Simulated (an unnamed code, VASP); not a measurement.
# Cross-check of In2O3 between VASP and the unnamed code, part 2 of 2

One calculation is typed for both programs; each brings its own data sets. How far apart do they land? The cell is taken from a series of runs on this material, whose earlier steps may have relaxed, scaled, displaced or heated it; both programs get it as it stands.

VASP 6.6.1 and the unnamed code.

So far: Starting point; VASP: dielectric response, PBE.

## (3) the unnamed code: dielectric response, PBE

Level of this step: the unnamed code beside VASP: Kohn-Sham DFT, plane waves, PBE (unnamed code).

The unnamed code runs on its default PAW (the set named soft_2) files.

The same cell, functional and mesh now go to the unnamed code, which takes its cutoff from its data sets.

The input, input.yaml:

```yaml
crystal:
  lattice:
    - [2.7435, 1.5839604635, 4.8366666667]
    - [-2.7435, 1.5839604635, 4.8366666667]
    - [0.0, -3.167920927, 4.8366666667]
  atoms:
    - { symbol: In, position: [0.35731, 0.35731, 0.35731] }
    - { symbol: In, position: [0.14269, 0.14269, 0.14269] }
    - { symbol: In, position: [0.64269, 0.64269, 0.64269] }
    - { symbol: In, position: [0.85731, 0.85731, 0.85731] }
    - { symbol: O, position: [0.548, 0.952, 0.25] }
    - { symbol: O, position: [0.25, 0.548, 0.952] }
    - { symbol: O, position: [0.952, 0.25, 0.548] }
    - { symbol: O, position: [0.452, 0.048, 0.75] }
    - { symbol: O, position: [0.75, 0.452, 0.048] }
    - { symbol: O, position: [0.048, 0.75, 0.452] }
kpoints:
  mp_grid: { grid: [6, 6, 6] }
hamiltonian:
  xc: pbe
scf:
  occupations: { method: fixed }
dielectric: {}
```

Numbers of over 12 decimals in the logs are rounded to 6 here.

What it wrote:

```text
GPUs: using 1 of 1 available (devices: 1).
Engine: dft, x86_64-unknown-linux-gnu
Pseudopotentials: kind: paw
Pseudopotential: In, paw, valence charge 13, recommended cutoff 420 eV (normal), In.paw
Pseudopotential: O, paw, valence charge 6, recommended cutoff 420 eV (normal), O.paw
Functional definition: PBE
  parameter kappa = 0.804
  parameter beta = 0.066725
  exchange = pbe_x(kappa = kappa, mu = beta*pi^2/3)
  correlation = pbe_c(beta = beta)
device memory: the entry about to start is reckoned to put 6.3 GiB on a device that reports 63.7 GiB free (of which the cap on the GPU budget leaves the run 24.0 GiB)
GPU FFT provider: cuFFT
GPU libraries: cuBLAS 13.8.1, cuFFT 12.4.0, cuSOLVER 12.3.2
Crystal: 10 atoms, lattice volume = 126.109 Å³
Basis set: ecut = 420 eV, 2453 PW (Γ), exchange–correlation on 80×80×80 points (8 copies of the dense FFT grid, shifted against one another)
Bands: 54, of which v1, the nominal top of the filled ones, is band 44 counted from 1 (43 counted from 0)
Symmetry: 12 space group operations
k-points: 68 of 216 (irreducible under 2 space group operations, time reversal used)
Non-local potential: In, projectors of the file, l = 0: 2, l = 1: 2, l = 2: 2, l = 3: 2
Non-local potential: O, projectors of the file, l = 0: 2, l = 1: 2, l = 2: 1
PAW form: soft (Blöchl's): semilocal exchange-correlation on the pseudo side does not see the compensation charge
PAW one-centre angular grid: In, 590 points (default); XC on 64 Gauss nodes
PAW one-centre angular grid: O, 110 points (default); XC on 64 Gauss nodes
Initial density: superposition of atomic densities (neutral atoms: chi_scale 0, normalization atom), corrected by the library's trained network
Initial wavefunctions: pseudopotential atomic-orbital guess
GPU buffer pool allocated for 64000 grid points (all kernels)
GPU transforms: local potential and band sums: pruned to the plane-wave sphere, on 40×40×40
Functional: x = pbe(κ = 0.804, μ = 0.219515), c = pbe(β = 0.066725)
SCF iter   1: F=—  HF=-25796.294917 eV  |F-HF|=—  |Δ(HF+E_count)|=         —  Δρ=9.66e-4  dr2=4.14e-4  ethr=1.77e-3  ⟨swp⟩=4.7  Hψ=13136  notcnv=0  defer=535
preconditioner: auto → Resta (q_TF=auto, 2.569 Å⁻¹)  ε∞=4.6  [insulator: Δε(μ)=1.298 eV  Ē_g=16.393 eV  n_scr=32 (ndim 8)  ℏωp=31.0 eV  f_vac=0.019  ε∞_Penn≈4.6]
SCF iter   2: F=—  HF=-25796.295498 eV  |F-HF|=—  |Δ(HF+E_count)|=   5.82e-4  Δρ=5.22e-4  dr2=8.80e-5  ethr=4.71e-7  ⟨swp⟩=2.6  Hψ=7975  notcnv=0  defer=544
SCF iter   3: F=—  HF=-25796.295944 eV  |F-HF|=—  |Δ(HF+E_count)|=   4.46e-4  Δρ=2.20e-4  dr2=2.40e-5  ethr=1.00e-7  ⟨swp⟩=2.0  Hψ=4488  notcnv=0  defer=532
SCF iter   4: F=—  HF=-25796.295903 eV  |F-HF|=—  |Δ(HF+E_count)|=   4.07e-5  Δρ=3.10e-5  dr2=1.44e-6  ethr=2.72e-8  ⟨swp⟩=2.4  Hψ=6255  notcnv=0  defer=413
SCF iter   5: F=—  HF=-25796.296135 eV  |F-HF|=—  |Δ(HF+E_count)|=   2.32e-4  Δρ=9.25e-6  dr2=1.16e-7  ethr=1.64e-9  ⟨swp⟩=3.0  Hψ=6672  notcnv=0  defer=408
SCF iter   6: F=—  HF=-25796.296135 eV  |F-HF|=—  |Δ(HF+E_count)|=   1.11e-7  Δρ=3.14e-6  dr2=1.20e-8  ethr=1.32e-10  ⟨swp⟩=2.0  Hψ=5522  notcnv=0  defer=408
SCF iter   7: F=—  HF=-25796.296135 eV  |F-HF|=—  |Δ(HF+E_count)|=   1.25e-8  Δρ=7.32e-7  dr2=6.60e-10  ethr=1.36e-11  ⟨swp⟩=2.0  Hψ=6081  notcnv=0  defer=408
SCF iter   8: F=-25796.296135 eV  HF=-25796.296135 eV  |F-HF|=1.46e-11  |Δ(HF+E_count)|=  6.69e-10  Δρ=1.59e-7  dr2=3.48e-11  ethr=1.00e-12  ⟨swp⟩=10.2  Hψ=14661  notcnv=0
SCF 1 converged in 8 iterations: F = -25796.296135 eV  dr2 = 3.48e-11
  greatest PAW one-centre occupation: 0.990 electrons in one spin orbital (limit 2), on the In atom at site 2 (counted from 0), in its partial waves of l = 2
the response reads at least the filled bands of the reference SCF and the lowest empty band at each k-point, and that SCF's band table does not vouch for those bands. The notice of the band table in this run's record says why
device memory: the entry about to start is reckoned to put 0.9 GiB on a device that reports 63.7 GiB free (of which the cap on the GPU budget leaves the run 23.9 GiB)
NSCF: frozen V_eff on 1 k-points
device memory: the entry about to start is reckoned to put 0.9 GiB on a device that reports 63.7 GiB free (of which the cap on the GPU budget leaves the run 23.9 GiB)
NSCF: frozen V_eff on 1 k-points
device memory: the entry about to start is reckoned to put 0.9 GiB on a device that reports 63.7 GiB free (of which the cap on the GPU budget leaves the run 23.9 GiB)
NSCF: frozen V_eff on 1 k-points
device memory: the entry about to start is reckoned to put 0.9 GiB on a device that reports 63.7 GiB free (of which the cap on the GPU budget leaves the run 23.9 GiB)
NSCF: frozen V_eff on 1 k-points
device memory: the entry about to start is reckoned to put 0.9 GiB on a device that reports 63.7 GiB free (of which the cap on the GPU budget leaves the run 23.9 GiB)
NSCF: frozen V_eff on 1 k-points
device memory: the entry about to start is reckoned to put 0.1 GiB (of the 0.3 GiB reckoned in all, the device holds 0.3 GiB already) on a device that reports 63.7 GiB free (of which the cap on the GPU budget leaves the run 23.9 GiB)
device memory: the entry about to start is reckoned to put 2.7 GiB (of the 2.9 GiB reckoned in all, the device holds 0.3 GiB already) on a device that reports 63.7 GiB free (of which the cap on the GPU budget leaves the run 23.9 GiB)
DFPT response loops at Γ: preconditioner auto → Resta (q_TF=auto, 2.569 Å⁻¹)  ε∞=6.8 (no band partly filled); β = 1.00, the filter's whole step (`scf.mixing.beta` (0.50) is not read by the response loops at its default; to damp them type it under 1.00, their step now; it binds the ground state too); Broyden in place of MSR1
── the response to a field inside a basis, on 8×8×8 k-points: an SCF that follows is theirs, and a resumed run solves both again ──
device memory: the entry about to start is reckoned to put 0.6 GiB on a device that reports 69.4 GiB free (of which the cap on the GPU budget leaves the run 23.8 GiB)
GPU FFT provider: cuFFT
GPU libraries: cuBLAS 13.8.1, cuFFT 12.4.0, cuSOLVER 12.3.2
Bands: 45, of which v1, the nominal top of the filled ones, is band 44 counted from 1 (43 counted from 0)
k-points: 60 of 512
Initial density: handed on by an earlier stage of this run
Initial wavefunctions: pseudopotential atomic-orbital guess (no wavefunctions were taken with the density)
GPU buffer pool allocated for 64000 grid points (all kernels)
GPU transforms: band sums: pruned to the plane-wave sphere, on 40×40×40
Eigensolver: Dense (60 Hₖ)
SCF iter   1: F=—  HF=-25795.876138 eV  |F-HF|=—  |Δ(HF+E_count)|=         —  Δρ=5.66e-4  dr2=1.18e-4  ethr=1.00e-1
preconditioner: auto → Resta (q_TF=auto, 2.569 Å⁻¹)  ε∞=6.9  [insulator: Δε(μ)=1.445 eV  Ē_g=12.817 eV  n_scr=32 (ndim 8)  ℏωp=31.0 eV  f_vac=0.019  ε∞_Penn≈6.9]
SCF iter   2: F=—  HF=-25795.876262 eV  |F-HF|=—  |Δ(HF+E_count)|=   1.24e-4  Δρ=3.17e-4  dr2=4.60e-5  ethr=1.35e-7
SCF iter   3: F=—  HF=-25795.876321 eV  |F-HF|=—  |Δ(HF+E_count)|=   5.96e-5  Δρ=6.99e-5  dr2=3.37e-6  ethr=5.23e-8
SCF iter   4: F=—  HF=-25795.876322 eV  |F-HF|=—  |Δ(HF+E_count)|=   4.83e-7  Δρ=2.26e-5  dr2=7.09e-7  ethr=3.83e-9
SCF iter   5: F=-25795.876322 eV  HF=-25795.876322 eV  |F-HF|=2.62e-8  |Δ(HF+E_count)|=   4.20e-7  Δρ=5.95e-6  dr2=7.18e-8  ethr=8.06e-10
SCF 1 converged in 5 iterations: F = -25795.876322 eV  dr2 = 7.18e-8
  greatest PAW one-centre occupation: 0.990 electrons in one spin orbital (limit 2), on the In atom at site 3 (counted from 0), in its partial waves of l = 2
device memory: the entry about to start is reckoned to put 0.1 GiB (of the 0.3 GiB reckoned in all, the device holds 0.2 GiB already) on a device that reports 68.1 GiB free (of which the cap on the GPU budget leaves the run 23.7 GiB)
device memory: the entry about to start is reckoned to put 3.3 GiB on a device that reports 66.7 GiB free (of which the cap on the GPU budget leaves the run 23.7 GiB)
DFPT response loops at Γ: preconditioner auto → Resta (q_TF=auto, 2.569 Å⁻¹)  ε∞=6.4 (no band partly filled); β = 1.00, the filter's whole step (`scf.mixing.beta` (0.50) is not read by the response loops at its default; to damp them type it under 1.00, their step now; it binds the ground state too); Broyden in place of MSR1
SCF converged after 8 iterations
Free energy (F): -25796.296135 eV
Harris-Foulkes:  -25796.296135 eV  (|F-HF|=1.46e-11)
Internal energy: -25796.296135 eV  (E = F + TS)
E sigma→0 (E₀):  -25796.296135 eV
Fermi energy:    8.994807 eV
--- Per-component energies (eV) ---
  E_band       = 41.040651
  E_kinetic    = 2036.796843
  E_local      = -5861.422527  (includes V_loc(G=0)·N_el)
  E_nonlocal   = 1775.040113
  E_hartree    = 2256.542941
  E_xc         = -1298.895769
  E_vxc        = -957.461989  (∫ρ·V_xc dr)
  E_paw        = -17593.262923  (= ΣΔE_a)
  E_vpaw       = -1465.012419  (= ΣTr[D̂ρ^β])
  E_aug_tail   = 0.014555  (compensation charges beyond the density's cutoff)
  E_ewald      = -7111.109369
  E_smearing   = -0.000000  (= −TS)
  E_closure    = -0.000000  (closes the sum)
  Σ components = -25796.296135   (vs F -25796.296135, Δ=0.00e0)
--- Band table (eV; the first three rows and the last of 68) ---
  k-point 0: bands = [... 40 lower, 8.7273, 8.7273, 8.9535, 8.9535, 10.2974, 14.6120, 15.3063, 16.3629, ... 6 higher]
  k-point 1: bands = [... 40 lower, 8.7291, 8.7931, 8.7987, 8.9403, 11.1737, 14.9208, 15.1624, 16.0798, ... 6 higher]
  k-point 2: bands = [... 40 lower, 8.3905, 8.4628, 8.8575, 8.9948, 12.6006, 14.9279, 15.0632, 15.3643, ... 6 higher]
  k-point 67: bands = [... 40 lower, 8.8052, 8.8052, 8.8052, 8.8052, 13.4378, 13.4378, 16.2229, 16.2229, ... 6 higher]
--- Dielectric response (ions clamped): 3 representative field directions + reference, inside a basis on a mesh of 512 k-points (Σ response iterations 18) ---
  ε∞ (high-frequency dielectric tensor):
        5.023213     0.000000     0.000000
       -0.000000     5.023213     0.000000
        0.000000    -0.000000     4.802613
  Born effective charges Z* (e; rows j = field, columns β = displacement):
    site 0:
         3.39039   -0.03154    0.00000
         0.03154    3.39039   -0.00000
         0.00000   -0.00000    3.27266
    site 1:
         3.39039    0.03154    0.00000
        -0.03154    3.39039   -0.00000
         0.00000   -0.00000    3.27266
    site 2:
         3.39039   -0.03154    0.00000
         0.03154    3.39039   -0.00000
         0.00000   -0.00000    3.27266
    site 3:
         3.39039    0.03154    0.00000
        -0.03154    3.39039   -0.00000
         0.00000   -0.00000    3.27266
    site 4:
        -2.37522   -0.00000   -0.00000
         0.00000   -2.14530    0.42003
        -0.00000    0.55569   -2.18177
    site 5:
        -2.20278    0.09955   -0.36376
         0.09955   -2.31774   -0.21002
        -0.48124   -0.27784   -2.18177
    site 6:
        -2.20278   -0.09955    0.36376
        -0.09955   -2.31774   -0.21002
         0.48124   -0.27784   -2.18177
    site 7:
        -2.37522    0.00000   -0.00000
         0.00000   -2.14530    0.42003
        -0.00000    0.55569   -2.18177
    site 8:
        -2.20278    0.09955   -0.36376
         0.09955   -2.31774   -0.21002
        -0.48124   -0.27784   -2.18177
    site 9:
        -2.20278   -0.09955    0.36376
        -0.09955   -2.31774   -0.21002
         0.48124   -0.27784   -2.18177
  Z* charge neutrality: 2.185e-2 e pre-enforcement
  solved inside a basis spanned on kpoints, on 8×8×8 k-points, its susceptibility summed on 10×10×10: ε∞ is read to err by 3.6e-2, Z* by 2.3e-2 e (field_mesh: kpoints solves on kpoints); Z* is corrected for what the basis lacks
```

Run time: 47 s. Hardware: 1 × NVIDIA H100 80GB HBM3 (shared by up to 3 runs) with 3 threads of AMD EPYC 7R13 (Zen 3), shared host.

## (4) Side by side

Known differences besides the potentials themselves: fixed occupations in the unnamed code, narrow Gaussian smearing in VASP; VASP's response is taken on the typed mesh, the unnamed code refines its own for the field response alone; the cutoff is 420 eV in the unnamed code and 520 eV in VASP. Total energies have different zeros and are not compared.

Both answers:

```tsv
quantity	unnamed code	VASP	difference
ε∞ xx	5.02	4.96	+1.37 %
ε∞ yy	5.02	4.96	+1.37 %
ε∞ zz	4.80	4.76	+0.94 %
Born charge of In1 (mean of the diagonal) (e)	3.35	3.31	+0.04
Born charge of O5 (mean of the diagonal) (e)	-2.23	-2.21	-0.03
```

## (5) Summary of results

```yaml
difference_in_eps_infinity_xx_dielectric_response_pbe: 1.4 %
```

**Reading.** The difference in ε∞ xx is 1.4 % (dielectric response, PBE), within the 5 % picked in this series as the mark of a large difference. How closely two codes agree says nothing of how well the functional describes the real material.

[Lines on the potential files, build, host, timing and source positions are cut from VASP's logs without a mark.]

[Logs are printed without paths, hosts, clocks, repeated set-up lines and the standing remarks that a program may print on its own settings, such as how far it seeks lower states.]

[Hosts, paths, dates, database ids (printed as entryN), source tags and the programs' standing remarks are cut or masked in the printed files.]

[VASP runs that did not converge can be left out without a line of their own.]
